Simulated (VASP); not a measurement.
# BaAu2C2 (I4/mmm) in VASP: single point with PBEsol

Aim: the single point of BaAu2C2 with PBEsol.

Program: VASP 6.6.1. These are calculated values, not measurements. Logs are shortened: lines on timing, memory, paths and dates and some standing lists are left out, and cuts for length are marked.

**1. The cell of the first run**

The structure is tetragonal, space group I4/mmm (No. 139). Conventional cell: a = 4.002 Å, b = 4.002 Å, c = 11.816 Å, α = 90.00°, β = 90.00°, γ = 90.00°. Within 3.8 Å of Ba (site symmetry 4/mmm) lie 8 C at 2.90 Å and 8 Au at 3.57 Å. C (site symmetry 4mm) has 1 C at 1.28 Å within 1.7 Å. Au (site symmetry -4m2) has 4 Au at 2.83 Å and 4 C at 3.06 Å and 4 Ba at 3.57 Å within 3.7 Å.

**2. Single point, PBEsol**

The input, INCAR:

```
ALGO = Fast ; EDIFF = 1E-6
ENCUT = 520 ; GGA = PS
ISIF = 2 ; ISMEAR = 0
LASPH = T ; LCHARG = F
LREAL = F ; LWAVE = F
NBANDS = 28 ; NELM = 60
PREC = Accurate ; SIGMA = 0.1
```

The input, KPOINTS:

```
k-points
0
Gamma
  12 12 12
```

The input, POSCAR:

```
BaAu2C2
1.0
   -2.0012149982      2.0012149982      5.9081449544
    2.0012149982     -2.0012149982      5.9081449544
    2.0012149982      2.0012149982     -5.9081449544
Ba C Au
1 2 2
Direct
    0.0000000000      0.0000000000      0.0000000000
    0.4460136521      0.4460136521      0.0000000000
    0.5539863479      0.5539863479      0.0000000000
    0.7500000000      0.2500000000      0.5000000000
    0.2500000000      0.7500000000      0.5000000000
```

Potentials or basis: VASP PAW PBE potentials, release 64 (Ba_sv, C, Au).

On the command line:

```
$ cat potpaw_PBE.64/Ba_sv/POTCAR potpaw_PBE.64/C/POTCAR potpaw_PBE.64/Au/POTCAR > POTCAR
$ mpirun -np 1 vasp_std > vasp.out
```

OUTCAR:

```text
EDIFF = 1E-6
   ENCUT = 520
   GGA = PS
   ISIF = 2
   ISMEAR = 0
   LASPH = T
   LREAL = F
   NELM = 60
   PREC = Accurate

 ion  position               nearest neighbor table
   1  0.000  0.000  0.000-   3 2.90   3 2.90   3 2.90   2 2.90   3 2.90   2 2.90   2 2.90   2 2.90
                             5 3.57   4 3.57   5 3.57   4 3.57   4 3.57   4 3.57   5 3.57   5 3.57
   2  0.446  0.446  0.000-   3 1.28   1 2.90   1 2.90   1 2.90   1 2.90
   3  0.554  0.554  0.000-   2 1.28   1 2.90   1 2.90   1 2.90   1 2.90
   4  0.750  0.250  0.500-   5 2.83   5 2.83   5 2.83   5 2.83   1 3.57   1 3.57   1 3.57   1 3.57

   5  0.250  0.750  0.500-   4 2.83   4 2.83   4 2.83   4 2.83   1 3.57   1 3.57   1 3.57   1 3.57

  LATTYP: Found a body centered tetragonal cell.
 ALAT       =     4.0024299964
 C/A-ratio  =     2.9522789704

  Lattice vectors:

 A1 = (  -2.0012149982,   2.0012149982,   5.9081449544)
 A2 = (   2.0012149982,  -2.0012149982,   5.9081449544)
 A3 = (   2.0012149982,   2.0012149982,  -5.9081449544)

Analysis of symmetry for initial positions (statically):
=====================================================================
 Subroutine PRICEL returns:
 Original cell was already a primitive cell.

 Routine SETGRP: Setting up the symmetry group for a
 body centered tetragonal supercell.

 Subroutine GETGRP returns: Found 16 space group operations
 (whereof 16 operations were pure point group operations)
 out of a pool of 16 trial point group operations.

The static configuration has the point symmetry D_4h.

Analysis of symmetry for dynamics (positions and initial velocities):
=====================================================================
 Subroutine PRICEL returns:
 Original cell was already a primitive cell.

 Routine SETGRP: Setting up the symmetry group for a
 body centered tetragonal supercell.

 Subroutine GETGRP returns: Found 16 space group operations
 (whereof 16 operations were pure point group operations)
 out of a pool of 16 trial point group operations.

The dynamic configuration has the point symmetry D_4h.

 Subroutine INISYM returns: Found 16 space group operations
 (whereof 16 operations are pure point group operations),
 and found     1 'primitive' translations

----------------------------------------------------------------------------------------

                                     Primitive cell

  volume of cell :      94.6452

  direct lattice vectors                    reciprocal lattice vectors
    -2.001214998  2.001214998  5.908144954     0.000000000  0.249848217  0.084628932
     2.001214998 -2.001214998  5.908144954     0.249848217  0.000000000  0.084628932
     2.001214998  2.001214998 -5.908144954     0.249848217  0.249848217  0.000000000

  length of vectors
     6.551022801  6.551022801  6.551022801     0.263791941  0.263791941  0.353338738

  position of ions in fractional coordinates (direct lattice)
     0.000000000  0.000000000  0.000000000
     0.446013652  0.446013652  0.000000000
     0.553986348  0.553986348  0.000000000
     0.750000000  0.250000000  0.500000000
     0.250000000  0.750000000  0.500000000

  ion indices of the primitive-cell ions
   primitive index   ion index
                 1           1
                 2           2
                 3           3
                 4           4
                 5           5

----------------------------------------------------------------------------------------

 KPOINTS: k-points

Automatic generation of k-mesh.
 Grid dimensions read from file:
 generate k-points for:   12   12   12

 Generating k-lattice:

  Cartesian coordinates                     Fractional coordinates (reciprocal lattice)
     0.000000000  0.020820685  0.007052411     0.083333333 -0.000000000  0.000000000
     0.020820685  0.000000000  0.007052411    -0.000000000  0.083333333  0.000000000
     0.020820685  0.020820685  0.000000000     0.000000000  0.000000000  0.083333333

  Length of vectors
     0.021982662  0.021982662  0.029444895

  Shift w.r.t. Gamma in fractional coordinates (k-lattice)
     0.000000000  0.000000000  0.000000000

 Subroutine IBZKPT returns following result:
 ===========================================

 Found    163 irreducible k-points:

 Following reciprocal coordinates:
            Coordinates               Weight
  0.000000  0.000000  0.000000      1.000000
  0.083333  0.000000  0.000000      8.000000
  0.166667  0.000000  0.000000      8.000000
  0.250000  0.000000  0.000000      8.000000
  0.333333  0.000000  0.000000      8.000000
  0.416667  0.000000  0.000000      8.000000
[... 16 lines left out ...]
  0.500000  0.166667  0.000000     16.000000
 -0.416667  0.166667 -0.000000     16.000000
 [... further k-points ...]
   k-points           NKPTS =    163   k-points in BZ     NKDIM =    163   number of bands    NBANDS=     28
   number of dos      NEDOS =    301   number of ions     NIONS =      5
   total plane-waves  NPLWV = 125000
   dimension x,y,z NGX =    50 NGY =   50 NGZ =   50
   dimension x,y,z NGXF=   100 NGYF=  100 NGZF=  100
   ions per type =               1   2   2
   NGX,Y,Z   is equivalent  to a cutoff of  12.69, 12.69, 12.69 a.u.
   NGXF,Y,Z  is equivalent  to a cutoff of  25.38, 25.38, 25.38 a.u.
 SYSTEM =  unknown system
   PREC   = accura    normal or accurate (medium, high low for compatibility)
   ISTART =      0    job   : 0-new  1-cont  2-samecut
   ICHARG =      2    charge: 1-file 2-atom 10-const
   ISPIN  =      1    spin polarized calculation?
   LNONCOLLINEAR =      F non collinear calculations
   LSORBIT =      F    spin-orbit coupling
   LASPH  =      T    aspherical Exc in radial PAW
   ENCUT  =  520.0 eV  38.22 Ry    6.18 a.u.  12.18 12.18 12.18*2*pi/ulx,y,z
   NELM   =     60;   NELMIN=  2; NELMDL= -5     # of ELM steps
   EDIFF  = 0.1E-05   stopping-criterion for ELM
   LREAL  =      F    real-space projection
   EDIFFG = 0.1E-04   stopping-criterion for IOM
   NSW    =      0    number of steps for IOM
   IBRION =     -1    ionic relax: 0-MD 1-quasi-New 2-CG
   NFREE  =      0    steps in history (QN), initial steepest desc. (CG)
   ISIF   =      2    stress and relaxation
   ISYM   =      2    0-nonsym 1-usesym 2-fastsym
   POTIM  = 0.5000    time-step for ionic-motion
   TEBEG  =    0.0;   TEEND  =   0.0 temperature during run
   PSTRESS=    0.0 pullay stress
   NELECT =      40.0000    total number of electrons
   NUPDOWN=      -1.0000    fix difference up-down
   EMIN   =  10.00;   EMAX   =-10.00  energy-range for DOS
   EFERMI =   0.00;   METHOD = LEGACY
   ISMEAR =     0;   SIGMA  =   0.10  broadening in eV -4-tet -1-fermi 0-gaus
   EFERMI_NEDOS =   21; number of points for ismear=-14 and -15
   IALGO  =     68    algorithm
   IMIX   =      4    mixing-type and parameters
     AMIX     =   0.40;   BMIX     =  1.00
     AMIX_MAG =   1.60;   BMIX_MAG =  1.00
  volume/ion in A,a.u.               =      18.93       127.74
  Fermi-wavevector in a.u.,A,eV,Ry     =   1.228557  2.321636 20.535982  1.509352
  Thomas-Fermi vector in A             =   2.363478
   LORBIT       =      0    0 simple, 1 ext, 2 COOP (PROOUT), +10 PAW based schemes
   GGA     = PS    functional components
   LHFCALC =     F    Hartree Fock is set to
   AEXX    =    0.0000 exact exchange contribution
   IVDW    =     0    specifies the selected vdW correction
   LEPSILON=     F    determine dielectric tensor
   LRPA    =     F    only Hartree local field effects (RPA)
 non-spin polarized calculation
 RMM-DIIS sequential band-by-band and
 Gauss-broadening in eV      SIGMA  =   0.10
  energy-cutoff  :      520.00
  volume of cell :       94.65
 maximum number of plane-waves:      2590
 NGX is ok and might be reduce to    50
   NGX = 25   NGY = 25   NGZ = 25

 number of electron      40.0000000 magnetization

 Free energy of the ion-electron system (eV)
  ---------------------------------------------------
  ext. energy  EPLUGINS =         0.00000000
  ---------------------------------------------------
  free energy    TOTEN  =       -26.23549440 eV

  energy without entropy =      -26.21888468  energy(sigma->0) =      -26.22718954

 E-fermi :   4.5773     XC(G=0): -10.7946

 val. band max:        4.5765271839   @ k =  -0.2500   0.3333   0.1667
 cond. band min:       4.5787071030   @ k =  -0.3333   0.1667   0.0000
 fundamental gap:      0.0021799191
 Fermi energy:         4.5772954505

 k-point     1 :       0.0000    0.0000    0.0000
  band No.  band energies     occupation
      1     -22.3271      2.00000
      2      -9.4423      2.00000
      3      -7.7864      2.00000
      4      -7.4540      2.00000
      5      -7.4540      2.00000
      6      -2.2800      2.00000
[... 20 lines left out ...]
     27      11.3180      0.00000
     28      11.3554      0.00000

 k-point     2 :       0.0833    0.0000    0.0000
  band No.  band energies     occupation
      1     -22.3220      2.00000
      2      -9.5334      2.00000
      3      -7.7787      2.00000
      4      -7.4401      2.00000
      5      -7.3694      2.00000
      6      -2.2003      2.00000
[... 20 lines left out ...]
     27      10.4370      0.00000
     28      11.4368      0.00000

 k-point     3 :       0.1667    0.0000    0.0000
  band No.  band energies     occupation
      1     -22.3080      2.00000
      2      -9.7530      2.00000
      3      -7.7568      2.00000
      4      -7.4016      2.00000
      5      -7.1663      2.00000
      6      -1.9758      2.00000
[... 20 lines left out ...]
     27      11.0019      0.00000
     28      11.5523      0.00000

 k-point     4 :       0.2500    0.0000    0.0000
  band No.  band energies     occupation
      1     -22.2887      2.00000
      2     -10.0082      2.00000
      3      -7.7249      2.00000
      4      -7.3476      2.00000
      5      -6.9302      2.00000
      6      -1.6761      2.00000
[... 578 lines left out ...]
     27      11.4560      0.00000
     28      11.7691      0.00000

 k-point    23 :       0.5000    0.1667    0.0000
  band No.  band energies     occupation
      1     -22.2337      2.00000
      2     -10.2749      2.00000
      3      -7.6237      2.00000
      4      -7.5065      2.00000
      5      -6.8932      2.00000
      6      -1.3891      2.00000
[... 20 lines left out ...]
     27      11.2059      0.00000
     28      12.4366      0.00000

 k-point    24 :      -0.4167    0.1667   -0.0000
  band No.  band energies     occupation
      1     -22.2388      2.00000
      2     -10.2390      2.00000
      3      -7.6282      2.00000
      4      -7.5532      2.00000
      5      -6.8550      2.00000
      6      -1.2982      2.00000
[... 20 lines left out ...]
     27      10.8880      0.00000
     28      12.3173      0.00000

 [... further k-points ...]
[... 5 lines left out ...]
  --------------------------------------------------------------------------------------
  -------------------------------------------------------------------------------------
  Total        0.5096512      0.5096512      0.4081700      0.0000000      0.0000000      0.0000000
  in kB        8.6275008      8.6275008      6.9096025      0.0000000      0.0000000      0.0000000
  external PRESSURE =       8.0548680 kB  Pullay stress =       0.0000000 kB

 VOLUME and BASIS-vectors are now :
 -----------------------------------------------------------------------------
  energy-cutoff  :      520.00
  volume of cell :       94.65
      direct lattice vectors                 reciprocal lattice vectors
    -2.001214998  2.001214998  5.908144954     0.000000000  0.249848217  0.084628932
     2.001214998 -2.001214998  5.908144954     0.249848217  0.000000000  0.084628932
     2.001214998  2.001214998 -5.908144954     0.249848217  0.249848217  0.000000000

 POSITION                                       TOTAL-FORCE (eV/Angst)
 -----------------------------------------------------------------------------------
      0.00000      0.00000      0.00000         0.000000      0.000000      0.000000
      0.00000      0.00000      5.27023        -0.000000     -0.000000     -0.146334
      0.00000      0.00000      6.54606        -0.000000     -0.000000      0.146334
      0.00000      2.00121      2.95407         0.000000      0.000000     -0.000000
      2.00121      0.00000      2.95407         0.000000      0.000000      0.000000
 -----------------------------------------------------------------------------------
    total drift:                               -0.000000      0.000000      0.000000

  FREE ENERGIE OF THE ION-ELECTRON SYSTEM (eV)
  ---------------------------------------------------
  free  energy   TOTEN  =       -26.2354944024 eV

  energy  without entropy=      -26.2188846783  energy(sigma->0) =      -26.22718954
```

Wall time 13 min (1 thread of Intel Xeon 6975P-C (Granite Rapids), shared host); peak memory 0.66 GiB.

What came out:

```
Free energy            : -26.2355 eV
Pressure               : 0.8 GPa
Largest force          : 0.146 eV/Å
Band gap on the k mesh : zero (bands 20 and 21 overlap by 0.57 eV)
```

Forces in eV/Å, atoms in the order of the input:
```
Ba   0.000  0.000  0.000
C    0.000  0.000 -0.146
C    0.000  0.000  0.146
Au   0.000  0.000  0.000
Au   0.000  0.000  0.000
```

Caveat: the PAW data sets were made with another functional, which shifts forces and pressure a little; spin-orbit coupling is left out, which moves the levels of the heavy elements.
